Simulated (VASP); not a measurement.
# GaN: band edges, masses and strain, part 2 of 2

The runs below take GaN at its given cell and follow the band edges through several levels. The start is a computed cell from the Materials Project.

VASP 6.6.1, plane waves and PAW; the level of theory is named at each step.

So far, least gap on mesh and path (eV): step 3 (bands on a dense mesh, LDA) 0.212; step 5 (bands with spin-orbit coupling, LDA, spin-orbit coupling) 0.211; step 8 (bands on the mesh of the strain series, LDA) 0.211.

### 10. Bands of the strained cell, strain hydrostatic -0.5 %

The gap is read at the strained, relaxed geometry.

The input, INCAR:

```
SYSTEM = GaN
PREC = Accurate
ENCUT = 520
EDIFF = 1E-06
NELM = 100
ISMEAR = 0
SIGMA = 0.02
LREAL = .FALSE.
ALGO = Normal
GGA = CA
NBANDS = 21
LORBIT = 11
LWAVE = .FALSE.
LCHARG = .FALSE.
KPAR = 4
ISIF = 2
```

The input, POSCAR:

```
GaN
1.0
    0.0000000000      2.1245588250      2.1245588250
    2.1245588250      0.0000000000      2.1245588250
    2.1245588250      2.1245588250      0.0000000000
Ga N
1 1
Direct
    0.0000000000      0.0000000000      0.0000000000
    0.5000000000      0.5000000000      0.5000000000
```

The input, KPOINTS:

```
Automatic mesh
0
Gamma
12 12 12
0 0 0
```

The input, KPOINTS_OPT:

```
Line mode
16
Line-mode
Reciprocal
  0.00000000   0.00000000   0.00000000 GAMMA
  0.50000000   0.00000000   0.50000000 X

  0.50000000   0.00000000   0.50000000 X
  0.50000000   0.25000000   0.75000000 W

  0.50000000   0.25000000   0.75000000 W
  0.37500000   0.37500000   0.75000000 K

  0.37500000   0.37500000   0.75000000 K
  0.00000000   0.00000000   0.00000000 GAMMA

  0.00000000   0.00000000   0.00000000 GAMMA
  0.50000000   0.50000000   0.50000000 L

  0.50000000   0.50000000   0.50000000 L
  0.62500000   0.25000000   0.62500000 U

  0.62500000   0.25000000   0.62500000 U
  0.50000000   0.25000000   0.75000000 W

  0.50000000   0.25000000   0.75000000 W
  0.50000000   0.50000000   0.50000000 L

  0.50000000   0.50000000   0.50000000 L
  0.37500000   0.37500000   0.75000000 K

  0.62500000   0.25000000   0.62500000 U
  0.50000000   0.00000000   0.50000000 X
```

The projector-augmented-wave data sets are Ga_d and N (LDA family, release 64).

Launch:

```sh
$ mpirun -np 4 vasp_std
```

Run time: 7.8 s. Hardware: 4 MPI ranks of Intel Xeon Platinum 8488C (Sapphire Rapids), shared host; peak memory 0.61 GiB.

This step gave:

```yaml
bands: 21
fermi_energy: 7.629 eV
pressure: -9.563 GPa
least_gap_on_mesh_and_path: 0.3036 eV
least_direct_gap_on_mesh_and_path: 2.632 eV
valence_top_at_k: 0.175, 0.175, 0.35
conduction_bottom_at_k: 0.5, 0, 0.5
```

Electronic bands along the path, in eV, zero at the valence-band top; v1 is the highest filled band, c1 the lowest empty one:

```tsv
point	v3	v2	v1	c1	c2
Γ	-0.52	-0.52	-0.52	2.11	14.55
0.47 of the way	-3.50	-1.68	-1.68	4.64	8.76
X	-7.07	-3.03	-3.03	0.30	7.73
0.53 of the way	-6.52	-4.15	-3.89	2.64	8.69
W	-5.31	-5.31	-4.70	4.84	9.57
0.53 of the way	-5.93	-5.60	-3.14	3.85	8.98
K	-6.11	-5.77	-2.12	2.92	8.77
0.47 of the way	-5.25	-2.70	-0.04	6.29	7.72
Γ	-0.52	-0.52	-0.52	2.11	14.55
0.53 of the way	-5.11	-0.37	-0.37	4.78	9.23
L	-8.27	-0.18	-0.18	4.58	8.79
0.47 of the way	-7.77	-2.49	-0.89	5.24	7.02
U	-6.11	-5.77	-2.12	2.92	8.77
0.47 of the way	-5.93	-5.60	-3.14	3.85	8.98
W	-5.31	-5.31	-4.70	4.84	9.57
0.47 of the way	-7.38	-3.31	-1.82	5.41	7.10
L	-8.27	-0.18	-0.18	4.58	8.79
0.47 of the way	-7.77	-2.49	-0.89	5.24	7.02
K	-6.11	-5.77	-2.12	2.92	8.77
jump to U	-6.11	-5.77	-2.12	2.92	8.77
0.47 of the way	-6.78	-4.31	-2.75	1.47	8.23
X	-7.07	-3.03	-3.03	0.30	7.73
```

Of the projections kept (Ga, N), the largest for each band there; the rest of the weight can lie on other orbitals:

```tsv
point	v3	v2	v1	c1	c2
Γ	N 0.88	N 0.88	N 0.88	N 0.52	Ga 1.00
X	N 0.51	N 0.70	N 0.70	Ga 0.90	Ga 1.00
W	N 0.55	N 0.55	Ga 0.65	Ga 0.54	Ga 0.88
K	N 0.52	Ga 0.61	N 0.71	Ga 0.79	N 0.55
Γ	N 0.88	N 0.88	N 0.88	N 0.52	Ga 1.00
L	Ga 0.69	N 0.82	N 0.82	Ga 0.62	Ga 1.00
```

The path shows an indirect gap of 0.30 eV (valence top between K and Γ, conduction bottom at X). The least direct gap is 2.63 eV.

### 11. Strained cell, atoms relaxed, strain hydrostatic 0.5 %

INCAR: that of step 10 with these lines changed.

```diff
@@ -10,3 +10,3 @@
 GGA = CA
-NBANDS = 21
+NBANDS = 15
 LORBIT = 11
@@ -15,2 +15,5 @@
 KPAR = 4
+IBRION = 2
+NSW = 30
 ISIF = 2
+EDIFFG = -0.003
```

The input, POSCAR:

```
GaN
1.0
    0.0000000000      2.1459111750      2.1459111750
    2.1459111750      0.0000000000      2.1459111750
    2.1459111750      2.1459111750      0.0000000000
Ga N
1 1
Direct
    0.0000000000      0.0000000000      0.0000000000
    0.5000000000      0.5000000000      0.5000000000
```

KPOINTS is that of step 10.

Launch:

```sh
$ mpirun -np 4 vasp_std
```

Wall time 3.2 s (4 MPI ranks); peak memory 0.52 GiB.

The forces vanish from the start, and no atom moves.

### 12. Bands of the strained cell, strain hydrostatic 0.5 %

INCAR: that of step 11 with these lines changed.

```diff
@@ -10,3 +10,3 @@
 GGA = CA
-NBANDS = 15
+NBANDS = 21
 LORBIT = 11
@@ -15,5 +15,2 @@
 KPAR = 4
-IBRION = 2
-NSW = 30
 ISIF = 2
-EDIFFG = -0.003
```

POSCAR is that of step 11.

KPOINTS is that of step 11.

KPOINTS_OPT is that of step 10.

Launch:

```sh
$ mpirun -np 4 vasp_std
```

The job ended after 7.6 s (4 MPI ranks; peak memory 0.61 GiB; 28 s of CPU time).

Electronic bands along the path, in eV, zero at the valence-band top; v1 is the highest filled band, c1 the lowest empty one:

```tsv
point	v3	v2	v1	c1	c2
Γ	-0.49	-0.49	-0.49	1.77	14.38
0.47 of the way	-3.52	-1.61	-1.61	4.39	8.52
X	-6.84	-2.92	-2.92	0.12	7.70
0.47 of the way	-6.43	-3.92	-3.58	2.03	8.42
W	-5.14	-5.14	-4.63	4.61	9.30
0.53 of the way	-5.74	-5.48	-3.05	3.66	8.81
K	-5.92	-5.65	-2.05	2.74	8.61
0.53 of the way	-4.67	-2.13	0.00	5.48	8.35
Γ	-0.49	-0.49	-0.49	1.77	14.38
0.47 of the way	-4.38	-0.39	-0.39	4.34	9.33
L	-8.12	-0.18	-0.18	4.46	8.62
0.53 of the way	-7.45	-2.92	-1.03	4.72	7.15
U	-5.92	-5.65	-2.05	2.74	8.61
0.47 of the way	-5.74	-5.48	-3.05	3.66	8.81
W	-5.14	-5.14	-4.63	4.61	9.30
0.53 of the way	-7.44	-2.76	-1.39	5.43	6.55
L	-8.12	-0.18	-0.18	4.46	8.62
0.47 of the way	-7.61	-2.43	-0.86	5.06	6.82
K	-5.92	-5.65	-2.05	2.74	8.61
jump to U	-5.92	-5.65	-2.05	2.74	8.61
0.47 of the way	-6.57	-4.20	-2.66	1.30	8.16
X	-6.84	-2.92	-2.92	0.12	7.70
```

Of the projections kept (Ga, N), the largest for each band there; the rest of the weight can lie on other orbitals:

```tsv
point	v3	v2	v1	c1	c2
Γ	N 0.88	N 0.88	N 0.88	N 0.51	Ga 1.00
X	N 0.52	N 0.70	N 0.70	Ga 0.90	Ga 1.00
W	N 0.56	N 0.56	Ga 0.65	Ga 0.53	Ga 0.88
K	N 0.53	Ga 0.61	N 0.72	Ga 0.79	N 0.55
Γ	N 0.88	N 0.88	N 0.88	N 0.51	Ga 1.00
L	Ga 0.69	N 0.83	N 0.83	Ga 0.63	Ga 1.00
```

On this path the gap is indirect, 0.12 eV, with the valence top between K and Γ and the conduction bottom at X. The least direct gap is 2.27 eV.

### 13. Strained cell, atoms relaxed, strain along x -0.5 %

INCAR: that of step 12 with these lines changed.

```diff
@@ -10,3 +10,3 @@
 GGA = CA
-NBANDS = 21
+NBANDS = 15
 LORBIT = 11
@@ -15,2 +15,5 @@
 KPAR = 4
+IBRION = 2
+NSW = 30
 ISIF = 2
+EDIFFG = -0.003
```

The input, POSCAR:

```
GaN
1.0
    0.0000000000      2.1352350000      2.1352350000
    2.1245588250      0.0000000000      2.1352350000
    2.1245588250      2.1352350000      0.0000000000
Ga N
1 1
Direct
    0.0000000000      0.0000000000      0.0000000000
    0.5000000000      0.5000000000      0.5000000000
```

KPOINTS is that of step 12.

Launch:

```sh
$ mpirun -np 4 vasp_std
```

Run time: 6.2 s. Hardware: 4 MPI ranks; peak memory 0.61 GiB.

The run keeps the 16 symmetry operations of its start, so it cannot find a distortion of lower symmetry.

The forces vanish from the start, and no atom moves.

### 14. Bands of the strained cell, strain along x -0.5 %

INCAR: that of step 13 with these lines changed.

```diff
@@ -10,3 +10,3 @@
 GGA = CA
-NBANDS = 15
+NBANDS = 21
 LORBIT = 11
@@ -15,5 +15,2 @@
 KPAR = 4
-IBRION = 2
-NSW = 30
 ISIF = 2
-EDIFFG = -0.003
```

POSCAR is that of step 13.

KPOINTS is that of step 13.

The input, KPOINTS_OPT:

```
Line mode
16
Line-mode
Reciprocal
  0.00000000   0.00000000   0.00000000 GAMMA
  0.50000000   0.00000000   0.50000000 X

  0.50000000   0.00000000   0.50000000 X
  0.75251888   0.25251888   0.50000000 Y

  0.75251888   0.25251888   0.50000000 Y
  0.75251888   0.37625944   0.37625944 S

  0.75251888   0.37625944   0.37625944 S
  0.00000000   0.00000000   0.00000000 GAMMA

  0.00000000   0.00000000   0.00000000 GAMMA
  0.00000000  -0.50000000  -0.50000000 Z

  0.00000000  -0.50000000  -0.50000000 Z
  0.24748112  -0.37625944  -0.37625944 S1

  0.24748112  -0.37625944  -0.37625944 S1
  0.50000000   0.00000000   0.00000000 N

  0.50000000   0.00000000   0.00000000 N
  0.50000000  -0.25000000   0.25000000 P

  0.50000000  -0.25000000   0.25000000 P
  0.24748112  -0.50000000  -0.25251888 Y1

  0.24748112  -0.50000000  -0.25251888 Y1
  0.00000000  -0.50000000  -0.50000000 Z

  0.50000000   0.00000000   0.50000000 X
  0.50000000  -0.25000000   0.25000000 P
```

Launch:

```sh
$ mpirun -np 4 vasp_std
```

Elapsed: 12 s, on 4 MPI ranks; peak memory 0.8 GiB; 45 s of CPU time.

The run ends at a pressure of -11.51 GPa.

### 15. Strained cell, atoms relaxed, strain along x 0.5 %

INCAR: that of step 14 with these lines changed.

```diff
@@ -10,3 +10,3 @@
 GGA = CA
-NBANDS = 21
+NBANDS = 15
 LORBIT = 11
@@ -15,2 +15,5 @@
 KPAR = 4
+IBRION = 2
+NSW = 30
 ISIF = 2
+EDIFFG = -0.003
```

The input, POSCAR:

```
GaN
1.0
    0.0000000000      2.1352350000      2.1352350000
    2.1459111750      0.0000000000      2.1352350000
    2.1459111750      2.1352350000      0.0000000000
Ga N
1 1
Direct
    0.0000000000      0.0000000000      0.0000000000
    0.5000000000      0.5000000000      0.5000000000
```

KPOINTS is that of step 14.

Launch:

```sh
$ mpirun -np 4 vasp_std
```

Run time: 5.6 s. Hardware: 4 MPI ranks; peak memory 0.62 GiB; 20 s of CPU time.

The forces vanish from the start, and no atom moves.

### 16. Bands of the strained cell, strain along x 0.5 %

INCAR: that of step 15 with these lines changed.

```diff
@@ -10,3 +10,3 @@
 GGA = CA
-NBANDS = 15
+NBANDS = 21
 LORBIT = 11
@@ -15,5 +15,2 @@
 KPAR = 4
-IBRION = 2
-NSW = 30
 ISIF = 2
-EDIFFG = -0.003
```

POSCAR is that of step 15.

KPOINTS is that of step 15.

The input, KPOINTS_OPT:

```
Line mode
16
Line-mode
Reciprocal
  0.00000000   0.00000000   0.00000000 GAMMA
  0.50000000   0.00000000   0.50000000 X

  0.50000000   0.00000000   0.50000000 X
  0.25248137  -0.24751863   0.50000000 Y

  0.25248137  -0.24751863   0.50000000 Y
  0.00000000  -0.37375931   0.37375931 S

  0.00000000  -0.37375931   0.37375931 S
  0.00000000   0.00000000   0.00000000 GAMMA

  0.00000000   0.00000000   0.00000000 GAMMA
  0.00000000   0.50000000   0.50000000 Z

  0.00000000   0.50000000   0.50000000 Z
  0.00000000   0.37375931   0.62624069 S1

  0.00000000   0.37375931   0.62624069 S1
  0.00000000   0.00000000   0.50000000 N

  0.00000000   0.00000000   0.50000000 N
  0.50000000   0.25000000   0.75000000 P

  0.50000000   0.25000000   0.75000000 P
  0.25248137   0.50000000   0.75248137 Y1

  0.25248137   0.50000000   0.75248137 Y1
  0.00000000   0.50000000   0.50000000 Z

  0.50000000   0.00000000   0.50000000 X
  0.50000000   0.25000000   0.75000000 P
```

Launch:

```sh
$ mpirun -np 4 vasp_std
```

Wall time 12 s (4 MPI ranks); peak memory 0.82 GiB.

Within 0.02 Å the cell has space group Fm-3m; at a tight tolerance a small distortion makes it I4/mmm.

The electronic bands at the labelled points (eV, zero at the valence-band top; v1 is the highest filled band, c1 the lowest empty one):

```tsv
point	v3	v2	v1	c1	c2
Γ	-0.52	-0.52	-0.48	1.88	14.40
0.47 of the way	-3.53	-1.67	-1.61	4.48	8.62
X	-6.92	-3.01	-2.94	0.16	7.69
0.47 of the way	-6.51	-3.97	-3.60	2.04	8.41
Y	-5.22	-5.17	-4.68	4.70	9.42
0.47 of the way	-5.73	-5.50	-3.31	3.99	8.94
S	-5.97	-5.73	-2.04	2.87	8.69
0.47 of the way	-5.25	-2.60	-0.03	6.09	7.63
Γ	-0.52	-0.52	-0.48	1.88	14.40
0.47 of the way	-3.50	-1.64	-1.64	4.43	8.55
Z	-6.93	-2.94	-2.94	0.21	7.74
0.53 of the way	-6.64	-4.25	-2.67	1.40	8.22
S1	-5.97	-5.73	-2.04	2.87	8.69
0.47 of the way	-7.51	-2.95	-1.02	4.83	7.20
N	-8.17	-0.20	-0.18	4.49	8.63
0.47 of the way	-7.49	-2.79	-1.40	5.48	6.57
P	-5.22	-5.22	-4.62	4.63	9.32
0.53 of the way	-5.99	-5.67	-2.12	2.78	8.65
Y1	-5.22	-5.17	-4.68	4.70	9.42
0.53 of the way	-6.50	-3.95	-3.62	2.15	8.49
Z	-6.93	-2.94	-2.94	0.21	7.74
jump to X	-6.92	-3.01	-2.94	0.16	7.69
0.53 of the way	-6.38	-4.07	-3.84	2.48	8.62
P	-5.22	-5.22	-4.62	4.63	9.32
```

Of the projections kept (Ga, N), the largest for each band there; the rest of the weight can lie on other orbitals:

```tsv
point	v3	v2	v1	c1	c2
Γ	N 0.88	N 0.88	N 0.88	N 0.52	Ga 1.00
X	N 0.52	N 0.70	N 0.70	Ga 0.91	Ga 1.00
Y	N 0.56	N 0.56	Ga 0.65	Ga 0.54	Ga 0.88
S	N 0.53	Ga 0.62	N 0.72	Ga 0.79	N 0.56
Γ	N 0.88	N 0.88	N 0.88	N 0.52	Ga 1.00
Z	N 0.52	N 0.70	N 0.70	Ga 0.90	Ga 1.00
```

### 17. Deformation of the gap

This step: gap under strain, LDA; plane waves and PAW (VASP 6.6.1).

The slopes are differences of the gaps above.

Derived from the runs above.

Linear strain along the axis, or along all three; slopes differ where strain splits an edge or moves it to another point. Gap under strain:

```tsv
strain	gap at -0.5 % (eV)	gap unstrained (eV)	gap at +0.5 % (eV)	slope under compression (eV per unit strain)	slope under tension (eV per unit strain)
hydrostatic	0.3036	0.2112	0.1209	-18.48	-18.06
along x	0.2114	0.2112	0.16	-0.04	-10.24
```

### 18. Orbitals for bands with HSE06

This step: PBE; plane waves and PAW (Ga_d, N) (VASP 6.6.1).

The hybrid starts from PBE orbitals, which saves many expensive cycles.

The input, INCAR:

```
SYSTEM = GaN
PREC = Accurate
ENCUT = 520
EDIFF = 1E-05
NELM = 100
ISMEAR = 0
SIGMA = 0.02
LREAL = .FALSE.
ALGO = Normal
GGA = PE
NBANDS = 15
LORBIT = 11
LWAVE = .TRUE.
LCHARG = .FALSE.
KPAR = 4
```

The input, POSCAR:

```
GaN
1.0
    0.0000000000      2.1352350000      2.1352350000
    2.1352350000      0.0000000000      2.1352350000
    2.1352350000      2.1352350000      0.0000000000
Ga N
1 1
Direct
    0.0000000000      0.0000000000      0.0000000000
    0.5000000000      0.5000000000      0.5000000000
```

The input, KPOINTS:

```
Automatic mesh
0
Gamma
6 6 6
0 0 0
```

Launch:

```sh
$ mpirun -np 4 vasp_std
```

It took 1.8 s on 4 MPI ranks; peak memory 0.5 GiB.

The PAW data sets were made with LDA, a small mismatch for this functional.

A gap read on the k-mesh alone can miss the band edges.

Numbers from this step:

```
SCF cycles                     : 11
bands                          : 15
irreducible k-points           : 16
symmetry operations            : 48
free energy (TOTEN)            : -11.17 eV
Fermi energy                   : 7.734 eV
pressure                       : 0.6871 GPa
valence top at k               : -0.1667, 0.1667, 0
gap on the k-mesh              : 0.3645 eV
least direct gap on the k-mesh : 2.341 eV
```

At this level the gap is 0.36 eV on the k-mesh of the self-consistent run, which can miss the band edges.

### 19. Bands with HSE06

This step: HSE06; plane waves and PAW (Ga_d, N) (VASP 6.6.1).

A quarter of screened exact exchange corrects much of the semilocal gap error; its cost forces a coarser mesh.

The input, INCAR:

```
SYSTEM = GaN
PREC = Accurate
ENCUT = 520
EDIFF = 1E-06
NELM = 100
ISMEAR = 0
SIGMA = 0.02
LREAL = .FALSE.
ALGO = Normal
LHFCALC = .TRUE.
AEXX = 0.25
GGA = PE
HFSCREEN = 0.2
LASPH = .TRUE.
NBANDS = 15
PRECFOCK = Fast
LORBIT = 11
LWAVE = .FALSE.
LCHARG = .FALSE.
KPAR = 4
ISIF = 2
```

POSCAR is that of step 18.

KPOINTS is that of step 18.

The input, KPOINTS_OPT:

```
Line mode
8
Line-mode
Reciprocal
  0.00000000   0.00000000   0.00000000 GAMMA
  0.50000000   0.00000000   0.50000000 X

  0.50000000   0.00000000   0.50000000 X
  0.50000000   0.25000000   0.75000000 W

  0.50000000   0.25000000   0.75000000 W
  0.37500000   0.37500000   0.75000000 K

  0.37500000   0.37500000   0.75000000 K
  0.00000000   0.00000000   0.00000000 GAMMA

  0.00000000   0.00000000   0.00000000 GAMMA
  0.50000000   0.50000000   0.50000000 L

  0.50000000   0.50000000   0.50000000 L
  0.62500000   0.25000000   0.62500000 U

  0.62500000   0.25000000   0.62500000 U
  0.50000000   0.25000000   0.75000000 W

  0.50000000   0.25000000   0.75000000 W
  0.50000000   0.50000000   0.50000000 L

  0.50000000   0.50000000   0.50000000 L
  0.37500000   0.37500000   0.75000000 K

  0.62500000   0.25000000   0.62500000 U
  0.50000000   0.00000000   0.50000000 X
```

The WAVECAR or CHGCAR of an earlier step is read.

Launch:

```sh
$ mpirun -np 4 vasp_std
```

It took 6.7 min on 4 MPI ranks; peak memory 0.99 GiB.

Numbers from this step:

```
SCF cycles                        : 10
free energy (TOTEN)               : -13.80 eV
Fermi energy                      : 6.977 eV
pressure                          : -8.719 GPa
least gap on mesh and path        : 1.610 eV
least direct gap on mesh and path : 3.626 eV
conduction bottom at k            : 0.5, 0, 0.5
```

The electronic bands at the labelled points (eV, zero at the valence-band top; v1 is the highest filled band, c1 the lowest empty one):

```tsv
point	v3	v2	v1	c1	c2
Γ	-0.49	-0.49	-0.49	3.14	15.93
0.43 of the way	-3.48	-1.58	-1.58	6.21	10.49
X	-7.48	-3.17	-3.17	1.61	8.88
0.57 of the way	-6.82	-4.26	-4.21	4.20	10.17
W	-5.63	-5.63	-4.73	6.32	11.23
0.57 of the way	-6.32	-5.84	-3.10	5.12	10.51
K	-6.48	-5.99	-2.23	4.28	10.32
0.43 of the way	-5.92	-3.16	-0.12	8.00	8.95
Γ	-0.49	-0.49	-0.49	3.14	15.93
0.43 of the way	-4.26	-0.42	-0.42	5.68	11.44
L	-8.78	-0.23	-0.23	5.79	10.40
0.43 of the way	-8.30	-2.37	-0.86	6.83	8.41
U	-6.48	-5.99	-2.23	4.28	10.32
0.43 of the way	-6.32	-5.84	-3.10	5.12	10.51
W	-5.63	-5.63	-4.73	6.32	11.23
0.57 of the way	-8.13	-2.73	-1.28	7.42	7.86
L	-8.78	-0.23	-0.23	5.79	10.40
0.57 of the way	-7.92	-3.49	-1.23	6.17	9.11
K	-6.48	-5.99	-2.23	4.28	10.32
jump to U	-6.48	-5.99	-2.23	4.28	10.32
0.43 of the way	-7.14	-4.56	-2.84	2.88	9.57
X	-7.48	-3.17	-3.17	1.61	8.88
```

Of the projections kept (Ga, N), the largest for each band there; the rest of the weight can lie on other orbitals:

```tsv
point	v3	v2	v1	c1	c2
Γ	N 0.88	N 0.88	N 0.88	Ga 0.50	Ga 1.00
X	N 0.53	N 0.70	N 0.70	Ga 0.91	Ga 1.00
W	N 0.57	N 0.57	Ga 0.60	Ga 0.59	Ga 0.88
K	N 0.54	Ga 0.57	N 0.72	Ga 0.82	N 0.54
Γ	N 0.88	N 0.88	N 0.88	Ga 0.50	Ga 1.00
L	Ga 0.66	N 0.82	N 0.82	Ga 0.64	Ga 1.00
```

At this level the gap is 1.61 eV.

The path shows an indirect gap of 1.62 eV (valence top between K and Γ, conduction bottom at X). The least direct gap is 3.63 eV.

### 20. Summary of results

```yaml
gap_lda: 0.212 eV
gap_with_spin_orbit_coupling: 0.211 eV
gap_hse06_without_spin_orbit_coupling: 1.61 eV
electron_masses_over_edge_bands_and_x_y_z_with_spin_orbit_coupling: 0.17 to 0.46 electron masses
hole_masses_over_edge_bands_and_x_y_z_with_spin_orbit_coupling: 0.45 to 4.2 electron masses
mean_electronic_dielectric_constant: 8.56
```

In this Fm-3m structure, which need not be the stable phase, the LDA gap is 0.21 eV and indirect; the smallest direct gap is 2.45 eV. Spin-orbit coupling changes the gap by -0.00 eV. HSE06, on a coarser mesh, gives 1.61 eV, 1.40 eV more. The two step lengths give masses within 0 % of each other, so the edges are near parabolic along x, y and z; other directions were not tested. An edge lies off the Cartesian axes of reciprocal space, where x, y and z need not be principal axes, so masses along them can mix longitudinal and transverse values. Stretching all axes by 0.5 % moves the gap by -90 meV. Where a small direct gap sets a mass, a semilocal functional that makes the gap too small makes the mass too light; phonons, excitons and temperature are left out.

[Lines on the potential files, build, host, timing and source positions are cut from VASP's logs without a mark.]

[Logs are printed without paths, hosts, clocks, repeated set-up lines and the standing remarks that a program may print on its own settings, such as how far it seeks lower states.]

[Hosts, paths, dates, database ids (printed as entryN), source tags and the programs' standing remarks are cut or masked in the printed files.]

[In band tables of VASP the shares of atoms and orbitals are scaled to a sum of 1 inside the atoms' spheres.]
